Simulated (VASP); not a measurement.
# TePd (base) (P6_3/mmc) in VASP: further runs, part 2 of 3

VASP 6.6.1. Earlier steps stand in the parts before.

### 3 Relaxation of cell and atoms, PBEsol

This run uses another cell than the first one, of 21.17 Å³/atom, 1.007 times its volume.

INCAR

```
  ALGO = Normal
  EDIFF = 1E-6
  EDIFFG = -0.002
  ENCUT = 600
  GGA = PS
  IBRION = 2
  ISIF = 3
  ISMEAR = 0
  LASPH = T
  LCHARG = F
  LREAL = F
  LWAVE = F
  NELM = 100
  NSW = 100
  PREC = Accurate
  SIGMA = 0.1
```

KPOINTS

```
k-points
0
Gamma
  12 12 8
```

POSCAR

```
TePd
1.0
    4.1521000000      0.0000000000      0.0000000000
   -2.0760500000      3.5958240791      0.0000000000
    0.0000000000      0.0000000000      5.6719000000
Te Pd
2 2
Direct
    0.3333333333      0.6666666667      0.2500000000
    0.6666666667      0.3333333333      0.7500000000
    0.0000000000      0.0000000000      0.0000000000
    0.0000000000      0.0000000000      0.5000000000
```

Potentials or basis: VASP PAW PBE potentials, release 64 (Te, Pd).

The run is started by

```
$ cat potpaw_PBE.64/Te/POTCAR potpaw_PBE.64/Pd/POTCAR > POTCAR
$ mpirun -np 1 vasp_std > vasp.out
```

OUTCAR:

```text
EDIFF = 1E-6
   EDIFFG = -0.002
   ENCUT = 600
   GGA = PS
   IBRION = 2
   ISIF = 3
   ISMEAR = 0
   LASPH = T
   LREAL = F
   NELM = 100
   NSW = 100
   PREC = Accurate

 ion  position               nearest neighbor table
   1  0.333  0.667  0.250-   3 2.79   4 2.79   3 2.79   4 2.79   3 2.79   4 2.79
   2  0.667  0.333  0.750-   3 2.79   4 2.79   3 2.79   4 2.79   3 2.79   4 2.79
   3  0.000  0.000  0.000-   1 2.79   2 2.79   2 2.79   1 2.79   2 2.79   1 2.79   4 2.84   4 2.84

   4  0.000  0.000  0.500-   1 2.79   2 2.79   2 2.79   1 2.79   2 2.79   1 2.79   3 2.84   3 2.84

  LATTYP: Found a hexagonal cell.
 ALAT       =     4.1521000000
 C/A-ratio  =     1.3660316466

  Lattice vectors:

 A1 = (   4.1521000000,   0.0000000000,   0.0000000000)
 A2 = (  -2.0760500000,   3.5958240791,   0.0000000000)
 A3 = (   0.0000000000,   0.0000000000,   5.6719000000)

Analysis of symmetry for initial positions (statically):
=====================================================================
 Subroutine PRICEL returns:
 Original cell was already a primitive cell.

 Routine SETGRP: Setting up the symmetry group for a
 hexagonal supercell.

 Subroutine GETGRP returns: Found 24 space group operations
 (whereof 12 operations were pure point group operations)
 out of a pool of 24 trial point group operations.

The static configuration has the point symmetry D_3d.
 The point group associated with its full space group is D_6h.

Analysis of symmetry for dynamics (positions and initial velocities):
=====================================================================
 Subroutine PRICEL returns:
 Original cell was already a primitive cell.

 Routine SETGRP: Setting up the symmetry group for a
 hexagonal supercell.

 Subroutine GETGRP returns: Found 24 space group operations
 (whereof 12 operations were pure point group operations)
 out of a pool of 24 trial point group operations.

The dynamic configuration has the point symmetry D_3d.
 The point group associated with its full space group is D_6h.

 Subroutine INISYM returns: Found 24 space group operations
 (whereof 12 operations are pure point group operations),
 and found     1 'primitive' translations

----------------------------------------------------------------------------------------

                                     Primitive cell

  volume of cell :      84.6827

  direct lattice vectors                    reciprocal lattice vectors
     4.152100000  0.000000000  0.000000000     0.240841984  0.139050184  0.000000000
    -2.076050000  3.595824079  0.000000000     0.000000000  0.278100368  0.000000000
     0.000000000  0.000000000  5.671900000     0.000000000  0.000000000  0.176307763

  length of vectors
     4.152100000  4.152100000  5.671900000     0.278100368  0.278100368  0.176307763

  position of ions in fractional coordinates (direct lattice)
     0.333333333  0.666666667  0.250000000
     0.666666667  0.333333333  0.750000000
     0.000000000  0.000000000  0.000000000
     0.000000000  0.000000000  0.500000000

  ion indices of the primitive-cell ions
   primitive index   ion index
                 1           1
                 2           2
                 3           3
[... 68 lines left out ...]
   LNONCOLLINEAR =      F non collinear calculations
   LSORBIT =      F    spin-orbit coupling
   LASPH  =      T    aspherical Exc in radial PAW
   ENCUT  =  600.0 eV  44.10 Ry    6.64 a.u.   8.29  8.29 11.33*2*pi/ulx,y,z
   NELM   =    100;   NELMIN=  2; NELMDL= -5     # of ELM steps
   EDIFF  = 0.1E-05   stopping-criterion for ELM
   LREAL  =      F    real-space projection
   EDIFFG = -.2E-02   stopping-criterion for IOM
   NSW    =    100    number of steps for IOM
   IBRION =      2    ionic relax: 0-MD 1-quasi-New 2-CG
   NFREE  =      1    steps in history (QN), initial steepest desc. (CG)
   ISIF   =      3    stress and relaxation
   ISYM   =      2    0-nonsym 1-usesym 2-fastsym
   POTIM  = 0.5000    time-step for ionic-motion
   TEBEG  =    0.0;   TEEND  =   0.0 temperature during run
   PSTRESS=    0.0 pullay stress
   NELECT =      32.0000    total number of electrons
   NUPDOWN=      -1.0000    fix difference up-down
   EMIN   =  10.00;   EMAX   =-10.00  energy-range for DOS
   EFERMI =   0.00;   METHOD = LEGACY
   ISMEAR =     0;   SIGMA  =   0.10  broadening in eV -4-tet -1-fermi 0-gaus
   EFERMI_NEDOS =   21; number of points for ismear=-14 and -15
   IALGO  =     38    algorithm
   IMIX   =      4    mixing-type and parameters
     AMIX     =   0.40;   BMIX     =  1.00
     AMIX_MAG =   1.60;   BMIX_MAG =  1.00
  volume/ion in A,a.u.               =      21.17       142.87
  Fermi-wavevector in a.u.,A,eV,Ry     =   1.183568  2.236619 19.059494  1.400833
  Thomas-Fermi vector in A             =   2.319800
   LORBIT       =      0    0 simple, 1 ext, 2 COOP (PROOUT), +10 PAW based schemes
   GGA     = PS    functional components
   LHFCALC =     F    Hartree Fock is set to
   AEXX    =    0.0000 exact exchange contribution
   IVDW    =     0    specifies the selected vdW correction
   LEPSILON=     F    determine dielectric tensor
   LRPA    =     F    only Hartree local field effects (RPA)
 conjugate gradient relaxation of ions
 non-spin polarized calculation
 Gauss-broadening in eV      SIGMA  =   0.10
  energy-cutoff  :      600.00
  volume of cell :       84.68
 maximum number of plane-waves:      2878
 NGX is ok and might be reduce to    36
   NGX = 17   NGY = 17   NGZ = 23

--------------------------------------- Ionic step        1  -------------------------------------------

 number of electron      32.0000003 magnetization

 Free energy of the ion-electron system (eV)
  ---------------------------------------------------
  ext. energy  EPLUGINS =         0.00000000
  ---------------------------------------------------
  free energy    TOTEN  =       -20.51247435 eV

  energy without entropy =      -20.49954456  energy(sigma->0) =      -20.50600946

------------------------ aborting loop because EDIFF is reached ----------------------------------------

  FORCE on cell =-STRESS in cart. coord.  units (eV):
  Direction    XX          YY          ZZ          XY          YZ          ZX
  --------------------------------------------------------------------------------------
  -------------------------------------------------------------------------------------
  Total       -0.2767568     -0.2767568     -0.7655042      0.0000000      0.0000000      0.0000000
  in kB       -5.2361742     -5.2361742    -14.4831611      0.0000000      0.0000000      0.0000000
  external PRESSURE =      -8.3185032 kB  Pullay stress =       0.0000000 kB
[... 95 lines left out ...]
  FREE ENERGIE OF THE ION-ELECTRON SYSTEM (eV)
  ---------------------------------------------------
  free  energy   TOTEN  =       -20.5150036272 eV

  energy  without entropy=      -20.5020374260  energy(sigma->0) =      -20.50852053

[... ionic steps 4 to 11 ...]

--------------------------------------- Ionic step       12  -------------------------------------------

 number of electron      32.0000005 magnetization

------------------------ aborting loop because EDIFF is reached ----------------------------------------
[... 71 lines left out ...]
--------------------------------------- Ionic step       14  -------------------------------------------

 number of electron      32.0000005 magnetization

 Free energy of the ion-electron system (eV)
  ---------------------------------------------------
  ext. energy  EPLUGINS =         0.00000000
  ---------------------------------------------------
  free energy    TOTEN  =       -20.51598039 eV

  energy without entropy =      -20.50294282  energy(sigma->0) =      -20.50946161

 E-fermi :   9.1838     XC(G=0): -11.3194

 val. band max:        9.1740777505   @ k =   0.3333   0.3333   0.1250
 cond. band min:       9.1947531148   @ k =   0.0833   0.0833   0.5000
 fundamental gap:      0.0206753642
 Fermi energy:         9.1837767176

 k-point     1 :       0.0000    0.0000    0.0000
  band No.  band energies     occupation
      1      -4.3816      2.00000
      2      -1.9172      2.00000
      3       2.5996      2.00000
      4       3.6572      2.00000
      5       3.6572      2.00000
      6       4.6019      2.00000
[... 541 lines left out ...]
     19      12.6828      0.00000
     20      13.2262      0.00000

 [... further k-points ...]

------------------------ aborting loop because EDIFF is reached ----------------------------------------

  FORCE on cell =-STRESS in cart. coord.  units (eV):
  Direction    XX          YY          ZZ          XY          YZ          ZX
  --------------------------------------------------------------------------------------
  -------------------------------------------------------------------------------------
  Total        0.0014981      0.0014981     -0.0042703      0.0000000     -0.0000000      0.0000000
  in kB        0.0285601      0.0285601     -0.0814111      0.0000000     -0.0000000      0.0000000
  external PRESSURE =      -0.0080970 kB  Pullay stress =       0.0000000 kB
[... 19 lines left out ...]
  FREE ENERGIE OF THE ION-ELECTRON SYSTEM (eV)
  ---------------------------------------------------
  free  energy   TOTEN  =       -20.5159803872 eV

  energy  without entropy=      -20.5029428245  energy(sigma->0) =      -20.50946161

 reached required accuracy - stopping structural energy minimisation
```

OSZICAR:

```text
N       E                     dE             d eps       ncg     rms          rms(c)
DAV:   1     0.191513535916E+03    0.19151E+03   -0.15360E+04  3800   0.159E+03
DAV:   2    -0.109345969547E+02   -0.20245E+03   -0.19218E+03  4228   0.292E+02
DAV:   3    -0.206270733981E+02   -0.96925E+01   -0.92895E+01  4484   0.607E+01
[... 95 lines left out ...]
DAV:   1    -0.205159799347E+02    0.11022E-06   -0.92164E-07  1900   0.758E-03    0.129E-03
DAV:   2    -0.205159799969E+02   -0.62132E-07   -0.11089E-07  1900   0.307E-03
  13 F= -.20515980E+02 E0= -.20509462E+02  d E =-.673091E-06
       N       E                     dE             d eps       ncg     rms          rms(c)
DAV:   1    -0.205159807888E+02   -0.85406E-06   -0.10981E-05  3852   0.307E-02    0.535E-03
DAV:   2    -0.205159803872E+02    0.40162E-06   -0.29063E-06  2824   0.183E-02
  14 F= -.20515980E+02 E0= -.20509462E+02  d E =-.106341E-05
```

Wall time 9.3 min (1 thread of Intel Xeon Platinum 8488C (Sapphire Rapids), shared host); peak memory 0.37 GiB.

What came out:

| Quantity | Value |
| --- | --- |
| Free energy | -20.5160 eV |
| Relaxed volume | 21.01 Å³/atom |
| Relaxed cell | a = 4.156 Å, b = 4.156 Å, c = 5.617 Å, α = 90.00°, β = 90.00°, γ = 120.00° |
| Space group after relaxing (to 0.05 Å) | P6_3/mmc (No. 194) |
| Energy gained by relaxing | 0.9 meV/atom |
| Ionic steps | 14 |
| Pressure after relaxing | 0.0 GPa |
| Band gap on the k mesh | none (metal or under the smearing width) |

The path:
```
step  energy change (eV)  largest force (eV/Å)  pressure (GPa)  volume (Å³)
   1              0.0000                0.0000           -0.83        84.68
   2             -0.0009                0.0000            1.01        83.34
   3             -0.0025                0.0000            0.18        83.93
   4             -0.0034                0.0000            0.08        83.99
   5             -0.0035                0.0000            0.01        84.04
   6             -0.0035                0.0000            0.02        84.03
   7             -0.0035                0.0000            0.02        84.03
   8             -0.0035                0.0000            0.05        84.01
   9             -0.0035                0.0000            0.03        84.03
  10             -0.0035                0.0000           -0.03        84.07
  11             -0.0035                0.0000           -0.02        84.04
  12             -0.0035                0.0000            0.01        84.04
  13             -0.0035                0.0000            0.01        84.04
  14             -0.0035                0.0000            0.00        84.04
```

Final structure:
```xyz
4
Lattice="4.1564 0.0000 0.0000 -2.0782 3.5995 0.0000 0.0000 0.0000 5.6172" Properties=species:S:1:pos:R:3 pbc="T T T"
Te    0.0000    2.3997    1.4043
Te    2.0782    1.1998    4.2129
Pd    0.0000    0.0000    0.0000
Pd    0.0000    0.0000    2.8086
```

Levels at points of the mesh, in eV from the Fermi level:
```tsv
k point	band 12	band 13	band 14	band 15	band 16	band 17	band 18	band 19	band 20
(0.00, 0.00, 0.00)	-2.15	-1.13	-1.13	-0.19	0.53	1.78	1.78	2.22	3.32
(0.50, 0.00, 0.00)	-2.84	-2.31	-2.19	-2.13	-1.58	0.89	2.28	3.86	3.95
(0.00, 0.00, 0.50)	-3.14	-1.86	-1.86	0.86	0.86	0.86	0.86	4.46	4.46
(0.50, 0.00, 0.50)	-2.85	-2.66	-2.66	-0.46	-0.46	0.45	0.45	3.41	3.41
```

Caveat: the PAW data sets were made with another functional, which shifts forces and pressure a little.

(Part 2 of 3 ends here.)
